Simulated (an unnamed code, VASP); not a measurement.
# ZnSe (Stilleite): VASP beside the unnamed code, part 2 of 2

One calculation is typed for both programs; each brings its own data sets. How far apart do they land? The cell is taken from a series of runs on this material, whose earlier steps may have relaxed, scaled, displaced or heated it; both programs get it as it stands.

VASP 6.6.1 and the unnamed code.

So far: The starting structure; VASP: zone-centre phonons, PBE.

### Step 3. The unnamed code: zone-centre phonons, PBE

Level of this step: the unnamed code beside VASP: Kohn-Sham DFT, plane waves, PBE (unnamed code).

The unnamed code runs on its PAW soft_1 files.

The same cell, functional and mesh now go to the unnamed code, which takes its cutoff from its data sets.

Input file input.yaml:

```yaml
crystal:
  lattice:
    - [0.0424934722, 2.9098104563, 2.816779751]
    - [2.9098104563, 0.0424934722, 2.816779751]
    - [2.9523039283, 2.9523039283, -2.0e-10]
  atoms:
    - { symbol: Zn, position: [-0.0022496416, -0.0022496416, 0.0022496416] }
    - { symbol: Se, position: [0.7522496416, 0.7522496416, 0.7477503584] }
kpoints:
  mp_grid: { grid: [12, 12, 12] }
hamiltonian:
  xc: pbe
  pseudopotentials: { kind: paw, paw: { folder: soft_1 } }
scf:
  occupations: { method: fixed }
output:
  eigenvalues: true
phonons:
  method: dfpt
```

Run with:

```
> dft run input.yaml --threads 4 --pin off --max-ram 10240MiB --backend cpu --events-out ev --progress --plain --runs-dir out
```

Numbers of over 12 decimals in the logs are rounded to 6 here.

The program printed:

```text
zone centre: on kpoints.mp_grid the ground state, and the responses unless they are solved on pairs of k-points, stand on 476 of the mesh's 1728 k-points, reduced under 2 symmetry operations, with k and −k counted as one. Each operation leaves every solved displacement unchanged or reverses it
Engine: dft, aarch64-unknown-linux-gnu
Pseudopotentials: kind: paw
Pseudopotential: Zn, paw, valence charge 12, recommended cutoff 420 eV (normal), soft_1/Zn.paw
Pseudopotential: Se, paw, valence charge 16, recommended cutoff 420 eV (normal), soft_1/Se.paw
Functional definition: PBE
  parameter kappa = 0.804
  parameter beta = 0.066725
  exchange = pbe_x(kappa = kappa, mu = beta*pi^2/3)
  correlation = pbe_c(beta = beta)
Crystal: 2 atoms, lattice volume = 47.689 Å³
Basis set: ecut = 420 eV, 925 PW (Γ), exchange–correlation on 60×60×60 points (8 copies of the dense FFT grid, shifted against one another)
Bands: 18, of which v1, the nominal top of the filled ones, is band 14 counted from 1 (13 counted from 0)
Symmetry: 4 space group operations
k-points: 476 of 1728 (irreducible under 2 space group operations, time reversal used)
Non-local potential: Zn, projectors of the file, l = 0: 2, l = 1: 2, l = 2: 3, l = 3: 1
Non-local potential: Se, projectors of the file, l = 0: 2, l = 1: 2, l = 2: 3, l = 3: 1
PAW form: soft (Blöchl's): semilocal exchange-correlation on the pseudo side does not see the compensation charge
PAW one-centre angular grid: Zn, 590 points (default); XC on 64 Gauss nodes
PAW one-centre angular grid: Se, 590 points (default); XC on 64 Gauss nodes
Initial density: superposition of atomic densities (chi_scale 0.1, normalization cell, long waves kept (reshape's long-wave potential 0.00 eV rms))
Initial wavefunctions: pseudopotential atomic-orbital guess
Functional: x = pbe(κ = 0.804, μ = 0.219515), c = pbe(β = 0.066725)
SCF iter   1: F=—  HF=-8789.887096 eV  |F-HF|=—  |Δ(HF+E_count)|=         —  Δρ=6.09e-2  dr2=1.09e0  ethr=3.10e-3  ⟨swp⟩=4.2  Hψ=40941  notcnv=0  defer=806
preconditioner: auto → none  [insulator: Δε(μ)=0.864 eV  Ē_g=12.571 eV  n_scr=14 (ndim 8)  ℏωp=22.8 eV  f_vac=0.074  ε∞_Penn≈4.3]
SCF iter   2: F=—  HF=-8789.634651 eV  |F-HF|=—  |Δ(HF+E_count)|=   2.52e-1  Δρ=2.50e-2  dr2=2.05e-1  ethr=3.10e-3  ⟨swp⟩=3.0  Hψ=18921  notcnv=0  defer=929
SCF iter   3: F=—  HF=-8789.544589 eV  |F-HF|=—  |Δ(HF+E_count)|=   9.01e-2  Δρ=1.20e-2  dr2=3.64e-2  ethr=7.33e-4  ⟨swp⟩=2.0  Hψ=17172  notcnv=0  defer=922
SCF iter   4: F=—  HF=-8789.539047 eV  |F-HF|=—  |Δ(HF+E_count)|=   5.54e-3  Δρ=2.78e-3  dr2=2.15e-3  ethr=1.30e-4  ⟨swp⟩=2.0  Hψ=17164  notcnv=0  defer=924
SCF iter   5: F=—  HF=-8789.539293 eV  |F-HF|=—  |Δ(HF+E_count)|=   2.46e-4  Δρ=1.02e-3  dr2=3.23e-4  ethr=7.69e-6  ⟨swp⟩=2.0  Hψ=13807  notcnv=0  defer=949
SCF iter   6: F=—  HF=-8789.539385 eV  |F-HF|=—  |Δ(HF+E_count)|=   9.25e-5  Δρ=7.49e-5  dr2=2.09e-6  ethr=1.15e-6  ⟨swp⟩=2.0  Hψ=16022  notcnv=0  defer=952
SCF iter   7: F=—  HF=-8789.539385 eV  |F-HF|=—  |Δ(HF+E_count)|=   4.54e-7  Δρ=3.56e-5  dr2=5.04e-7  ethr=7.47e-9  ⟨swp⟩=2.0  Hψ=15232  notcnv=0  defer=12
SCF iter   8: F=—  HF=-8789.539385 eV  |F-HF|=—  |Δ(HF+E_count)|=   1.24e-7  Δρ=1.09e-5  dr2=3.08e-8  ethr=1.80e-9  ⟨swp⟩=2.6  Hψ=14002  notcnv=0  defer=22
SCF iter   9: F=—  HF=-8789.539385 eV  |F-HF|=—  |Δ(HF+E_count)|=   4.49e-9  Δρ=1.61e-6  dr2=8.10e-10  ethr=1.10e-10  ⟨swp⟩=2.0  Hψ=12255  notcnv=0  defer=22
SCF iter  10: F=-8789.539385 eV  HF=-8789.539385 eV  |F-HF|=1.82e-11  |Δ(HF+E_count)|=  2.73e-11  Δρ=1.67e-7  dr2=1.23e-11  ethr=1.00e-12  ⟨swp⟩=8.8  Hψ=53371  notcnv=0
SCF 1 converged in 10 iterations: F = -8789.539385 eV  dr2 = 1.23e-11
  greatest PAW one-centre occupation: 1.000 electrons in one spin orbital (limit 2), on the Se atom at site 1 (counted from 0), in its partial waves of l = 2
DFPT response loops at Γ: preconditioner auto → none (the input reference at scf.mixing.eps_inf says where Resta's filter doesn't serve); β = 0.50; Broyden in place of MSR1
SCF converged after 10 iterations
Free energy (F): -8789.539385 eV
Harris-Foulkes:  -8789.539385 eV  (|F-HF|=1.82e-11)
Internal energy: -8789.539385 eV  (E = F + TS)
E sigma→0 (E₀):  -8789.539385 eV
Fermi energy:    5.989903 eV
--- Per-component energies (eV) ---
  E_band       = -401.806173
  E_kinetic    = 257.014181
  E_local      = -4908.775467  (includes V_loc(G=0)·N_el)
  E_nonlocal   = 466.373646
  E_hartree    = 2266.616971
  E_xc         = -162.941981
  E_vxc        = -140.597714  (∫ρ·V_xc dr)
  E_paw        = -4028.369030  (= ΣΔE_a)
  E_vpaw       = -609.054185  (= ΣTr[D̂ρ^β])
  E_aug_tail   = -0.000608  (compensation charges beyond the density's cutoff)
  E_ewald      = -2679.457098
  E_smearing   = -0.000000  (= −TS)
  E_closure    = -0.000000  (closes the sum)
  Σ components = -8789.539385   (vs F -8789.539385, Δ=0.00e0)
--- Band table (eV; the first three rows and the last of 476) ---
  k-point 0: bands = [... 10 lower, -0.1256, 5.8243, 5.9631, 5.9899, 7.0198, 11.6048, 11.7556, 11.9243]
  k-point 1: bands = [... 10 lower, -0.1266, 5.1336, 5.8863, 5.8961, 7.6451, 11.5791, 11.8354, 12.0268]
  k-point 2: bands = [... 10 lower, -0.1281, 4.0276, 5.7238, 5.7361, 8.3370, 11.6574, 12.1416, 12.2525]
  k-point 475: bands = [... 10 lower, 0.0581, 1.4993, 3.6674, 3.9383, 8.8169, 9.3143, 16.5064, 16.8152]
--- Phonons (Γ-DFPT): 4 representative perturbations + reference, on 476 of 1728 k-points (Σ response iterations 12) ---
  k mesh reduced under 2 symmetry operations, with k and −k counted as one. Each operation leaves every solved displacement unchanged or reverses it
  ASR residual: 7.139e-5 → 0.000e0 eV/Å²; symmetrization residual: 6.734e-6 eV/Å²
  ASR residual per site (eV/Å²): 7.03e-5 7.14e-5
  Γ frequencies (cm⁻¹): 0.00 0.00 0.00 185.47 189.42 194.79
  non-analytic LO–TO correction: not included (Born effective charges unavailable; polar crystals: no LO–TO splitting at Γ)
```

Run time: 47 s. Hardware: 4 threads of Arm Neoverse V2, shared host; peak memory 1.4 GiB.

### Step 4. Differences

Known differences besides the potentials themselves: fixed occupations in the unnamed code, narrow Gaussian smearing in VASP; the data sets hold 28 valence electrons in the unnamed code (on its PAW soft_1 files) and 18 in VASP; the cutoff is 420 eV in the unnamed code and 500 eV in VASP. Total energies have different zeros and are not compared.

Compared:

| quantity | unnamed code | VASP | difference |
| --- | --- | --- | --- |
| optical mode 1 (cm⁻¹) | 185.5 | 187.1 | -0.89 % |
| optical mode 2 (cm⁻¹) | 189.4 | 191.1 | -0.89 % |
| optical mode 3 (cm⁻¹) | 194.8 | 196.6 | -0.93 % |

Modes are paired by rising frequency, not by their patterns, so a pair may set unlike modes beside each other; they are those without the splitting of longitudinal modes.

### Step 5. What came out

```json
{
  "r.m.s. difference of the optical zone-centre modes, each program's sorted by frequency (zone-centre phonons, PBE)": "1.7 cm⁻¹",
  "difference in optical mode 3 (zone-centre phonons, PBE)": "-0.9 %"
}
```

**Reading.** The r.m.s. difference of the optical zone-centre modes, each program's sorted by frequency is 1.7 cm⁻¹ (zone-centre phonons, PBE). The data sets hold unlike numbers of valence electrons (28 in the unnamed code and 18 in VASP), so part of the differences may come from the potentials. Among the rows given in per cent, the largest difference of the zone-centre phonons, PBE pair is in optical mode 3, -0.9 %. How closely two codes agree says nothing of how well the functional describes the real material.

[Lines on the potential files, build, host, timing and source positions are cut from VASP's logs without a mark.]

[Logs are printed without paths, hosts, clocks, repeated set-up lines and the standing remarks that a program may print on its own settings, such as how far it seeks lower states.]

[Hosts, paths, dates, database ids (printed as entryN), source tags and the programs' standing remarks are cut or masked in the printed files.]

[VASP runs that did not converge can be left out without a line of their own.]
